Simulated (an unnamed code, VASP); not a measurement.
# Cross-check of Ni (Nickel) between VASP and the unnamed code, part 2 of 2

Aim: how closely do two programs agree when they are given the same cell, functional and k mesh? The cell is taken from a series of runs on this material, whose earlier steps may have relaxed, scaled, displaced or heated it; both programs get it as it stands.

VASP 6.6.1 and the unnamed code.

So far: Starting point; the unnamed code: elastic constants, PBEsol.

### 3. VASP: elastic constants, PBEsol

Level of this step: PBEsol, spin-polarised from a ferromagnetic start (one magnetic atom a cell); plane waves and PAW (Ni) (VASP).

The same cell, functional, mesh and smearing now go to VASP, with its own data sets.

Lines of VASP's logs that name or quote its potential files are left out.

Contents of INCAR:

```
SYSTEM = Ni
PREC = Accurate
ENCUT = 600
EDIFF = 1E-08
NELM = 200
ISMEAR = -1
SIGMA = 0.08
LREAL = .FALSE.
ALGO = Normal
GGA = PS
NBANDS = 12
ISPIN = 2
MAGMOM = 0.65
LASPH = .TRUE.
LMAXMIX = 4
LORBIT = 11
LWAVE = .FALSE.
LCHARG = .FALSE.
ISIF = 3
IBRION = 6
NFREE = 2
POTIM = 0.015
NSW = 1
GGA_COMPAT = .FALSE.
KPAR = 2
```

Contents of POSCAR:

```
Ni
1.0
    0.0000000000      1.7321862534      1.7321862534
    1.7321862534      0.0000000000      1.7321862534
    1.7321862534      1.7321862534      0.0000000000
Ni
1
Direct
    0.0000000000      0.0000000000      0.0000000000
```

Contents of KPOINTS:

```
Automatic mesh
0
Gamma
26 26 26
0 0 0
```

The projector-augmented-wave data sets are Ni (PBE family, release 64).

Command:

```sh
$ mpirun -np 2 vasp_std
```

Numbers of over 12 decimals in the logs are rounded to 6 here.

The program printed:

```text
[banner, memory and clock lines left out]
running    2 mpi-ranks, on    1 nodes
 distrk:  each k-point on    1 cores,    2 groups
 distr:  one band on    1 cores,    1 groups

 POSCAR found type information on POSCAR Ni
 POSCAR found :  1 types and       1 ions
|                                                                             |
|               ----> ADVICE to this user running VASP <----                  |
|                                                                             |
|     You enforced a specific xc type in the INCAR file but a different       |
|     [... a line on the potential file left out ...]
|     I HOPE YOU KNOW WHAT YOU ARE DOING!                                     |
|                                                                             |

 LDA part: xc-table for (Slater+PW92), standard interpolation
 POSCAR, INCAR and KPOINTS ok, starting setup
 FFT: planning ... GRIDC
 FFT: planning ... GRID_SOFT
 FFT: planning ... GRID
 WAVECAR not read
 entering main loop
       N       E                     dE             d eps       ncg     rms          rms(c)
DAV:   1     0.330571434128E+02    0.33057E+02   -0.50061E+03 25472   0.121E+03
DAV:   2    -0.607890912270E+01   -0.39136E+02   -0.36756E+02 26148   0.186E+02
DAV:   3    -0.735540188469E+01   -0.12765E+01   -0.12586E+01 28148   0.361E+01
DAV:   4    -0.736580010067E+01   -0.10398E-01   -0.10395E-01 28164   0.297E+00
DAV:   5    -0.736599534774E+01   -0.19525E-03   -0.19524E-03 29148   0.384E-01    0.110E+01
DAV:   6    -0.651047937027E+01    0.85552E+00   -0.16002E+01 31388   0.538E+01    0.583E+00
DAV:   7    -0.617451555278E+01    0.33596E+00   -0.25643E+00 31080   0.201E+01    0.200E+00
DAV:   8    -0.615610957232E+01    0.18406E-01   -0.23952E-02 34596   0.137E+00    0.949E-01
DAV:   9    -0.615341010130E+01    0.26995E-02   -0.16756E-03 37700   0.296E-01    0.283E-01
DAV:  10    -0.615279391368E+01    0.61619E-03   -0.40405E-04 38244   0.124E-01    0.624E-02
DAV:  11    -0.615274911259E+01    0.44801E-04   -0.98117E-05 33876   0.899E-02    0.295E-02
DAV:  12    -0.615275040687E+01   -0.12943E-05   -0.17924E-06 29748   0.145E-02    0.131E-02
DAV:  13    -0.615275079222E+01   -0.38535E-06   -0.59687E-07 31400   0.759E-03    0.462E-03
DAV:  14    -0.615275068409E+01    0.10813E-06   -0.51059E-08 28636   0.290E-03    0.805E-04
DAV:  15    -0.615275066486E+01    0.19237E-07   -0.92143E-09 14604   0.914E-04    0.439E-04
DAV:  16    -0.615275065828E+01    0.65738E-08   -0.74867E-10 13636   0.296E-04
   1 F= -.61527507E+01 E0= -.61354091E+01  d E =-.346831E-01  mag=     0.6013
[... from here on, the cycles between the ionic steps are left out ...]
   2 F= -.61502763E+01 E0= -.61326419E+01  d E =-.352688E-01  mag=     0.6065
   8 F= -.61516855E+01 E0= -.61343549E+01  d E =-.346612E-01  mag=     0.6013
   9 F= -.61516854E+01 E0= -.61343548E+01  d E =-.346612E-01  mag=     0.6013
  10 F= -.61516856E+01 E0= -.61343550E+01  d E =-.346612E-01  mag=     0.6013
  11 F= -.61516859E+01 E0= -.61343553E+01  d E =-.346611E-01  mag=     0.6013
  12 F= -.61516859E+01 E0= -.61343553E+01  d E =-.346611E-01  mag=     0.6013
  13 F= -.61516859E+01 E0= -.61343553E+01  d E =-.346611E-01  mag=     0.6013
  14 F= -.61527512E+01 E0= -.61354096E+01  d E =-.346831E-01  mag=     0.6013
 Finite differences progress:
  Degree of freedom:   7/  7
  Displacement:        1/  2
  Total:              13/ 14
 bond charge predicted
       N       E                     dE             d eps       ncg     rms          rms(c)
DAV:   1    -0.615054350061E+01    0.22077E-02   -0.34153E+00 28336   0.132E+01    0.431E-01
DAV:   2    -0.615313665033E+01   -0.25931E-02   -0.27344E-02 24588   0.184E+00    0.232E-01
DAV:   3    -0.615300703345E+01    0.12962E-03   -0.54358E-04 30596   0.210E-01    0.120E-01
DAV:   4    -0.615274021322E+01    0.26682E-03   -0.50192E-04 26264   0.154E-01    0.189E-02
DAV:   5    -0.615275104090E+01   -0.10828E-04   -0.17449E-05 27116   0.310E-02    0.261E-03
DAV:   6    -0.615275108174E+01   -0.40839E-07   -0.18969E-07 31700   0.399E-03    0.136E-03
DAV:   7    -0.615275114991E+01   -0.68172E-07   -0.57059E-08 28192   0.192E-03    0.433E-04
DAV:   8    -0.615275118555E+01   -0.35638E-07   -0.83421E-09 24436   0.640E-04    0.570E-05
DAV:   9    -0.615275118672E+01   -0.11728E-08   -0.13418E-10 13844   0.117E-04
  15 F= -.61527512E+01 E0= -.61354096E+01  d E =-.346831E-01  mag=     0.6013
 Finite differences progress:
  Degree of freedom:   7/  7
  Displacement:        2/  2
  Total:              14/ 14
```

From OUTCAR (step 3):

```text
ion  position               nearest neighbor table
   1  0.000  0.000  0.000-

  LATTYP: Found a face centered cubic cell.
 ALAT       =     3.4643725068

 Subroutine GETGRP returns: Found 48 space group operations
 (whereof 48 operations were pure point group operations)

The static configuration has the point symmetry O_h .

 Found    511 irreducible k-points:

   k-points           NKPTS =    511   k-points in BZ     NKDIM =    511   number of bands    NBANDS=     12

   dimension x,y,z NGX =    20 NGY =   20 NGZ =   20
   dimension x,y,z NGXF=    40 NGYF=   40 NGZF=   40

   ENCUT  =  600.0 eV  44.10 Ry    6.64 a.u.   4.89  4.89  4.89*2*pi/ulx,y,z

   NELECT =      10.0000    total number of electrons

 k-points in reciprocal lattice and weights: Automatic mesh
   0.00000000  0.00000000  0.00000000       0.000
   0.03846154  0.00000000  0.00000000       0.000
   0.07692308  0.00000000  0.00000000       0.000
   0.11538462  0.00000000  0.00000000       0.000
   0.15384615  0.00000000  0.00000000       0.000
   0.19230769  0.00000000  0.00000000       0.000
   0.23076923  0.00000000  0.00000000       0.000
   0.26923077  0.00000000  0.00000000       0.000
   0.30769231  0.00000000  0.00000000       0.000
[...]
11      41.2084      0.00000
    ...

 k-point     2 :       0.0385    0.0000    0.0000
  band No.  band energies     occupation
    ...
      2       7.3041      1.00000
      3       7.3349      1.00000
      4       7.3349      1.00000
      5       8.5545      1.00000
      6       8.5545      1.00000
      7      33.7849      0.00000
      8      37.1674      0.00000
      9      37.9816      0.00000
     10      37.9816      0.00000
     11      41.4212      0.00000
    ...

 k-point     3 :       0.0769    0.0000    0.0000
  band No.  band energies     occupation
    ...
      2       7.2566      1.00000
      3       7.3750      1.00000
      4       7.3750      1.00000
      5       8.5379      1.00000
      6       8.5379      1.00000
      7      33.1161      0.00000
      8      35.8411      0.00000
      9      37.6361      0.00000
     10      37.6361      0.00000
     11      41.9478      0.00000
    ...

 k-point     4 :       0.1154    0.0000    0.0000
  band No.  band energies     occupation
    ...
      2       7.1851      1.00000
      3       7.4333      1.00000
      4       7.4333      1.00000
      5       8.5187      1.00000
      6       8.5187      1.00000
      7      31.6190      0.00000
      8      35.1710      0.00000
      9      37.2267      0.00000
     10      37.2267      0.00000
     11      42.3027      0.00000
    ...

 k-point     5 :       0.1538    0.0000    0.0000
  band No.  band energies     occupation
    ...
      2       7.1011      1.00000
      3       7.4960      1.00000
      4       7.4960      1.00000
      5       8.5099      1.00000
      6       8.5099      1.00000
      7      29.6970      0.00000
      8      34.8572      0.00000
      9      36.8259      0.00000
     10      36.8259      0.00000
     11      42.2637      0.00000
    ...

 k-point     6 :       0.1923    0.0000    0.0000
  band No.  band energies     occupation
    ...
      2       7.0212      1.00000
      3       7.5445      1.00000
      4       7.5445      1.00000
      5       8.5290      1.00000
      6       8.5290      1.00000
      7      27.6842      0.00000
      8      34.5816      0.00000
      9      36.4631      0.00000
     10      36.4631      0.00000
     11      42.3348      0.00000
    ...

 spin component 2
 k-point     1 :       0.0000    0.0000    0.0000
  band No.  band energies     occupation
    ...
      2       8.0108      1.00000
      3       8.0108      1.00000
      4       8.0108      1.00000
      5       9.1539      0.99980
      6       9.1539      0.99980
      7      33.8259      0.00000
      8      38.1282      0.00000
      9      38.1282      0.00000
     10      38.1282      0.00000
     11      41.3273      0.00000
    ...

  Total       -0.0170734     -0.0170734     -0.0170734      0.0000000     -0.0000000     -0.0000000
  in kB       -2.6315854     -2.6315854     -2.6315854      0.0000000     -0.0000000     -0.0000000
  external PRESSURE =      -2.6315854 kB  Pullay stress =       0.0000000 kB

  energy-cutoff  :      600.00
  volume of cell :       10.39
      direct lattice vectors                 reciprocal lattice vectors
     0.000000000  1.732186253  1.732186253    -0.288652562  0.288652562  0.288652562
     1.732186253  0.000000000  1.732186253     0.288652562 -0.288652562  0.288652562
     1.732186253  1.732186253  0.000000000     0.288652562  0.288652562 -0.288652562

 POSITION                                       TOTAL-FORCE (eV/Angst)
 -----------------------------------------------------------------------------------
     -0.01500      0.00000      0.00000         0.000000     -0.000000     -0.000000
 -----------------------------------------------------------------------------------
    total drift:                                0.000056     -0.000001     -0.000001

  FREE ENERGIE OF THE ION-ELECTRON SYSTEM (eV)
  ---------------------------------------------------
  free  energy   TOTEN  =        -6.1527511867 eV

  energy  without entropy=       -6.1180680564  energy(sigma->0) =       -6.13540962

  SYMMETRIZED ELASTIC MODULI (kBar)
 Direction    XX          YY          ZZ          XY          YZ          ZX
 --------------------------------------------------------------------------------
 XX        3107.0083   1815.2905   1815.2905     -0.0000      0.0000     -0.0000
 YY        1815.2905   3107.0083   1815.2905      0.0000      0.0000     -0.0000
 ZZ        1815.2905   1815.2905   3107.0083      0.0000      0.0000      0.0000
 XY          -0.0000      0.0000      0.0000   1466.3731      0.0000      0.0000
 YZ           0.0000      0.0000      0.0000      0.0000   1466.3731      0.0000
 ZX          -0.0000     -0.0000      0.0000      0.0000      0.0000   1466.3731
 --------------------------------------------------------------------------------

 Eigenvectors and eigenvalues of the dynamical matrix
 ----------------------------------------------------

   1 f  =    0.000000 THz     0.000000 2PiTHz    0.000000 cm-1     0.000000 meV
             X         Y         Z           dx          dy          dz
      0.000000  0.000000  0.000000     0.824513   -0.565842    0.000000

   2 f  =    0.000000 THz     0.000000 2PiTHz    0.000000 cm-1     0.000000 meV
             X         Y         Z           dx          dy          dz
      0.000000  0.000000  0.000000    -0.565842   -0.824513    0.000000

   3 f  =    0.000000 THz     0.000000 2PiTHz    0.000000 cm-1     0.000000 meV
             X         Y         Z           dx          dy          dz
      0.000000  0.000000  0.000000     0.000000    0.000000    1.000000

 ELASTIC MODULI CONTR FROM IONIC RELAXATION (kBar)
 Direction    XX          YY          ZZ          XY          YZ          ZX
 --------------------------------------------------------------------------------
 XX           0.0000      0.0000      0.0000      0.0000      0.0000      0.0000
 YY           0.0000      0.0000      0.0000      0.0000      0.0000      0.0000
 ZZ           0.0000      0.0000      0.0000      0.0000      0.0000      0.0000
 XY           0.0000      0.0000      0.0000      0.0000      0.0000      0.0000
 YZ           0.0000      0.0000      0.0000      0.0000      0.0000      0.0000
 ZX           0.0000      0.0000      0.0000      0.0000      0.0000      0.0000
 --------------------------------------------------------------------------------

 TOTAL ELASTIC MODULI (kBar)
 Direction    XX          YY          ZZ          XY          YZ          ZX
 --------------------------------------------------------------------------------
 XX        3107.0083   1815.2905   1815.2905     -0.0000      0.0000     -0.0000
 YY        1815.2905   3107.0083   1815.2905      0.0000      0.0000     -0.0000
 ZZ        1815.2905   1815.2905   3107.0083      0.0000      0.0000      0.0000
 XY          -0.0000      0.0000      0.0000   1466.3731      0.0000      0.0000
 YZ           0.0000      0.0000      0.0000      0.0000   1466.3731      0.0000
 ZX          -0.0000     -0.0000      0.0000      0.0000      0.0000   1466.3731
 --------------------------------------------------------------------------------

 total charge
# of ion       s       p       d       tot
------------------------------------------
    1        0.520   0.545   8.334   9.399

 magnetization (x)
# of ion       s       p       d       tot
------------------------------------------
    1       -0.006  -0.023   0.636   0.607

[... 5 further parts left out ...]
```

The cell holds one magnetic atom, so no antiferromagnetic order fits into it. The last energy, forces, stress and levels in OUTCAR belong to the last displaced cell, not to the cell of POSCAR.

Levels, forces or a CONTCAR printed for this step are those of its last displaced cell, not of the structure at rest.

### 4. Comparison

Known differences besides the potentials themselves: VASP starts from the moments at which the unnamed code ended; the data sets hold 18 valence electrons in the unnamed code (on its PAW soft_1 files) and 10 in VASP; the cutoff is 320 eV in the unnamed code and 600 eV in VASP; the unnamed code makes its cores anew for this functional, VASP keeps those of its PBE data sets; VASP takes each elastic constant from one size of strain, the unnamed code from those that its log lists; the unnamed code's log warns that its cutoff lies below the recommended one. Total energies have different zeros and are not compared.

Compared:

| quantity | unnamed code | VASP | difference |
| --- | --- | --- | --- |
| C11 (GPa) | 317.5 | 310.7 | +2.20 % |
| C22 (GPa) | 317.5 | 310.7 | +2.20 % |
| C33 (GPa) | 317.5 | 310.7 | +2.20 % |
| C12 (GPa) | 190.0 | 181.5 | +4.65 % |
| C13 (GPa) | 190.0 | 181.5 | +4.65 % |
| C23 (GPa) | 190.0 | 181.5 | +4.65 % |
| C44 (GPa) | 151.2 | 146.6 | +3.09 % |
| C55 (GPa) | 151.2 | 146.6 | +3.09 % |
| C66 (GPa) | 151.2 | 146.6 | +3.09 % |

### 5. What came out

- difference in C12 (elastic constants, PBEsol): 4.6 %

What this shows: The difference in C12 is 4.6 % (elastic constants, PBEsol), within the 5 % picked in this series as the mark of a large difference. The data sets hold unlike numbers of valence electrons (18 in the unnamed code and 10 in VASP), so part of the differences may come from the potentials. Such differences can come from data sets, numerical settings and the points named under the comparisons, not from the functional's error against experiment.

[Lines on the potential files, build, host, timing and source positions are cut from VASP's logs without a mark.]

[Logs are printed without paths, hosts, clocks, repeated set-up lines and the standing remarks that a program may print on its own settings, such as how far it seeks lower states.]

[Hosts, paths, dates, database ids (printed as entryN), source tags and the programs' standing remarks are cut or masked in the printed files.]

[VASP runs that did not converge can be left out without a line of their own.]
